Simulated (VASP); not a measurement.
# AlRh (Pm-3m) in VASP: further runs, part 2 of 2

VASP 6.6.1.

## 3. Relaxation of cell and atoms, PBEsol, target pressure 2 GPa, at which the enthalpy is minimised

INCAR

```
SYSTEM = AlRh
PREC = Accurate
ENCUT = 600
EDIFF = 1E-7
ISMEAR = -1
SIGMA = 0.08
LREAL = .FALSE.
LASPH = .TRUE.
NELM = 60
ALGO = Normal
ISIF = 3
LWAVE = .FALSE.
LCHARG = .FALSE.
GGA = PS
IBRION = 2
NSW = 100
EDIFFG = -0.002
PSTRESS = 20.0
```

KPOINTS

```
Automatic mesh
0
G
  16 16 16
  0 0 0
```

POSCAR

```
AlRh
1.0
    2.9723302867      0.0000000000      0.0000000000
    0.0000000000      2.9723302867      0.0000000000
    0.0000000000      0.0000000000      2.9723302867
Al Rh
1 1
Direct
    0.0000000000      0.0000000000      0.0000000000
    0.5000000000      0.5000000000      0.5000000000
```

Potentials or basis: VASP PAW PBE potentials, release 64 (Al, Rh_pv).

The run is started by

```bash
cat potpaw_PBE.64/Al/POTCAR potpaw_PBE.64/Rh_pv/POTCAR > POTCAR
mpirun -np 1 vasp_std > vasp.out
```

Wall time 1.7 min (1 thread of AMD EPYC 7R13, shared host); peak memory 0.17 GiB.

The run converged. Its results:

| Item | Value |
| --- | --- |
| Free energy | -14.4145 eV |
| Relaxed volume | 13.01 Å³/atom |
| Relaxed cell | a = 2.963 Å, b = 2.963 Å, c = 2.963 Å, α = 90.00°, β = 90.00°, γ = 90.00° |
| Space group after relaxing (to 0.1 Å) | Pm-3m (No. 221) |
| Energy change on relaxing (the run minimises the enthalpy) | +0.7 meV/atom |
| Ionic steps | 3 |
| Pressure after relaxing | 2.0 GPa |
| Band gap on the k mesh | zero (bands 9 and 10 overlap by 2.59 eV) |

Step by step:
```tsv
step	energy change (eV)	largest force (eV/Å)	pressure (GPa)	volume (Å³)
1	0.0000	0.0000	0.03	26.26
2	0.0099	0.0000	5.30	25.65
3	0.0015	0.0000	2.01	26.02
```

Final structure:
```
Al Rh
1.0
     2.96337    0.00000    0.00000
     0.00000    2.96337    0.00000
     0.00000    0.00000    2.96337
Al Rh
1 1
Direct
  0.00000 0.00000 0.00000
  0.50000 0.50000 0.50000
```

Levels at points of the mesh, in eV from the Fermi level:
```tsv
k point	band 6	band 7	band 8	band 9	band 10	band 11	band 12	band 13
(0.00, 0.00, 0.00)	-5.11	-1.75	-1.75	-1.75	5.06	5.06	5.06	9.63
(0.50, 0.00, 0.00)	-4.40	-3.29	-3.29	-1.54	0.29	6.61	9.97	9.97
(0.50, 0.50, 0.00)	-2.93	-2.93	-2.61	-2.61	-0.56	3.49	4.52	9.93
(0.50, 0.50, 0.50)	-6.03	-0.48	-0.48	1.83	2.80	2.80	2.80	6.83
```

Caveat: the cell is relaxed towards a set pressure, so the run minimises the enthalpy, not the energy; the PAW data sets were made with another functional, which shifts forces and pressure a little.

## 4. Relaxation of cell and atoms, PBEsol, target pressure 4 GPa, at which the enthalpy is minimised

INCAR

```
PREC = Accurate
ENCUT = 600
EDIFF = 1E-6
ISMEAR = -1
SIGMA = 0.08
LREAL = F
LASPH = T
NELM = 100
ALGO = Normal
ISIF = 3
LWAVE = F
LCHARG = F
GGA = PS
IBRION = 2
NSW = 100
EDIFFG = -0.002
PSTRESS = 40.0
```

KPOINTS

```
Automatic mesh
0
Gamma
  16 16 16
```

POSCAR is that of step 3.

Potentials or basis: VASP PAW PBE potentials, release 64 (Al, Rh_pv).

The run is started by

```bash
cat potpaw_PBE.64/Al/POTCAR potpaw_PBE.64/Rh_pv/POTCAR > POTCAR
mpirun -np 1 vasp_std > vasp.out
```

OUTCAR:

```text
PREC = Accurate
   ENCUT = 600
   EDIFF = 1E-6
   ISMEAR = -1
   LREAL = F
   LASPH = T
   NELM = 100
   ISIF = 3
   GGA = PS
   IBRION = 2
   NSW = 100
   EDIFFG = -0.002
   PSTRESS = 40.0

 ion  position               nearest neighbor table
   1  0.000  0.000  0.000-   2 2.57   2 2.57   2 2.57   2 2.57   2 2.57   2 2.57   2 2.57   2 2.57

   2  0.500  0.500  0.500-   1 2.57   1 2.57   1 2.57   1 2.57   1 2.57   1 2.57   1 2.57   1 2.57

  LATTYP: Found a simple cubic cell.
 ALAT       =     2.9723302867

  Lattice vectors:

 A1 = (   2.9723302867,   0.0000000000,   0.0000000000)
 A2 = (   0.0000000000,   2.9723302867,   0.0000000000)
 A3 = (   0.0000000000,   0.0000000000,   2.9723302867)

Analysis of symmetry for initial positions (statically):
=====================================================================
 Subroutine PRICEL returns:
[... 345 lines left out ...]
      3     -34.8269      2.00000
      4       0.8742      2.00000
      5       6.7597      2.00000
      6       6.7597      2.00000
      7      10.1676      2.00000
      8      10.1676      2.00000
      9      10.1676      2.00000
     10      17.0292      0.00000
     11      17.0292      0.00000
     12      17.0292      0.00000
     13      21.6010      0.00000
[... 354 lines left out ...]
  band No.  band energies     occupation
      1     -34.9873      2.00000
      2     -34.8364      2.00000
      3     -34.8111      2.00000
      4       5.0010      2.00000
      5       5.0934      2.00000
      6       7.6366      2.00000
      7       8.6505      2.00000
      8       8.6551      2.00000
      9      10.1394      2.00000
     10      12.2126      0.06454
     11      18.4884      0.00000
     12      20.4164      0.00000
     13      22.5709      0.00000

 [... further k-points ...]

------------------------ aborting loop because EDIFF is reached ----------------------------------------

  FORCE on cell =-STRESS in cart. coord.  units (eV):
  Direction    XX          YY          ZZ          XY          YZ          ZX
  --------------------------------------------------------------------------------------
  -------------------------------------------------------------------------------------
  Total        0.6420142      0.6420142      0.6420142     -0.0000000      0.0000000     -0.0000000
  in kB       39.8729467     39.8729467     39.8729467     -0.0000000      0.0000000     -0.0000000
  external PRESSURE =      -0.1270533 kB  Pullay stress =      40.0000000 kB
[... 21 lines left out ...]
  energy  without entropy=      -14.3992466524  energy(sigma->0) =      -14.40478320

  enthalpy is  TOTEN    =       -13.7662597529 eV   P V=        0.6440599964

 reached required accuracy - stopping structural energy minimisation
```

OSZICAR:

```text
N       E                     dE             d eps       ncg     rms          rms(c)
DAV:   1     0.141723958788E+03    0.14172E+03   -0.11637E+04  4306   0.155E+03
DAV:   2    -0.124046440188E+02   -0.15413E+03   -0.14862E+03  4590   0.386E+02
DAV:   3    -0.150490781910E+02   -0.26444E+01   -0.26206E+01  5236   0.540E+01
[... 35 lines left out ...]
       N       E                     dE             d eps       ncg     rms          rms(c)
DAV:   1    -0.144103874759E+02   -0.31683E-03   -0.84908E-04  4350   0.419E-01    0.668E-02
DAV:   2    -0.144103320431E+02    0.55433E-04   -0.39812E-04  4420   0.250E-01    0.269E-02
DAV:   3    -0.144103206866E+02    0.11356E-04   -0.31064E-05  4400   0.711E-02    0.521E-03
DAV:   4    -0.144103197493E+02    0.93733E-06   -0.15257E-06  3979   0.925E-03
   5 F= -.13766260E+02 E0= -.13760723E+02  d E =-.531294E-06
```

Run time: 2.1 min. Hardware: 1 thread of AMD EPYC 7R13, shared host; peak memory 0.18 GiB.

What came out:

- Free energy: -14.4103 eV
- Relaxed volume: 12.90 Å³/atom
- Relaxed cell: a = 2.955 Å, b = 2.955 Å, c = 2.955 Å, α = 90.00°, β = 90.00°, γ = 90.00°
- Space group after relaxing (to 0.1 Å): Pm-3m (No. 221)
- Energy change on relaxing (the run minimises the enthalpy): +2.8 meV/atom
- Ionic steps: 5
- Pressure after relaxing: 4.0 GPa
- Band gap on the k mesh: zero (bands 9 and 10 overlap by 2.63 eV)

The path:
```csv
step,energy change (eV),largest force (eV/Å),pressure (GPa),volume (Å³)
1,0.0000,0.0000,0.03,26.26
2,0.0410,0.0000,11.27,25.04
3,0.0057,0.0000,3.97,25.80
4,0.0059,0.0000,4.04,25.79
5,0.0057,0.0000,3.99,25.80
```

Final structure:
```
CELL_PARAMETERS angstrom
2.95478 0.00000 0.00000
0.00000 2.95478 0.00000
0.00000 0.00000 2.95478
ATOMIC_POSITIONS crystal
Al 0.00000 0.00000 0.00000
Rh 0.50000 0.50000 0.50000
```

Caveat: the cell is relaxed towards a set pressure, so the run minimises the enthalpy, not the energy; the PAW data sets were made with another functional, which shifts forces and pressure a little.

## 5. Overview

```tsv
cell	gap on the mesh (eV)	pressure (GPa)
relaxed to 1 GPa	none	1.0
relaxed to 2 GPa	none	2.0
relaxed to 4 GPa	none	4.0
```

Alike in all rows: task relaxation of cell and atoms; level PBEsol; potentials or basis VASP PAW PBE potentials, release 64 (Al, Rh_pv); no spin polarisation; k mesh 16 × 16 × 16; cutoff (eV) 600; smearing fermi-dirac 0.08 eV.

Caveats: the cell is relaxed towards a set pressure, so the run minimises the enthalpy, not the energy; the PAW data sets were made with another functional, which shifts forces and pressure a little.

Absolute energies hang on the potentials; compare differences alone.
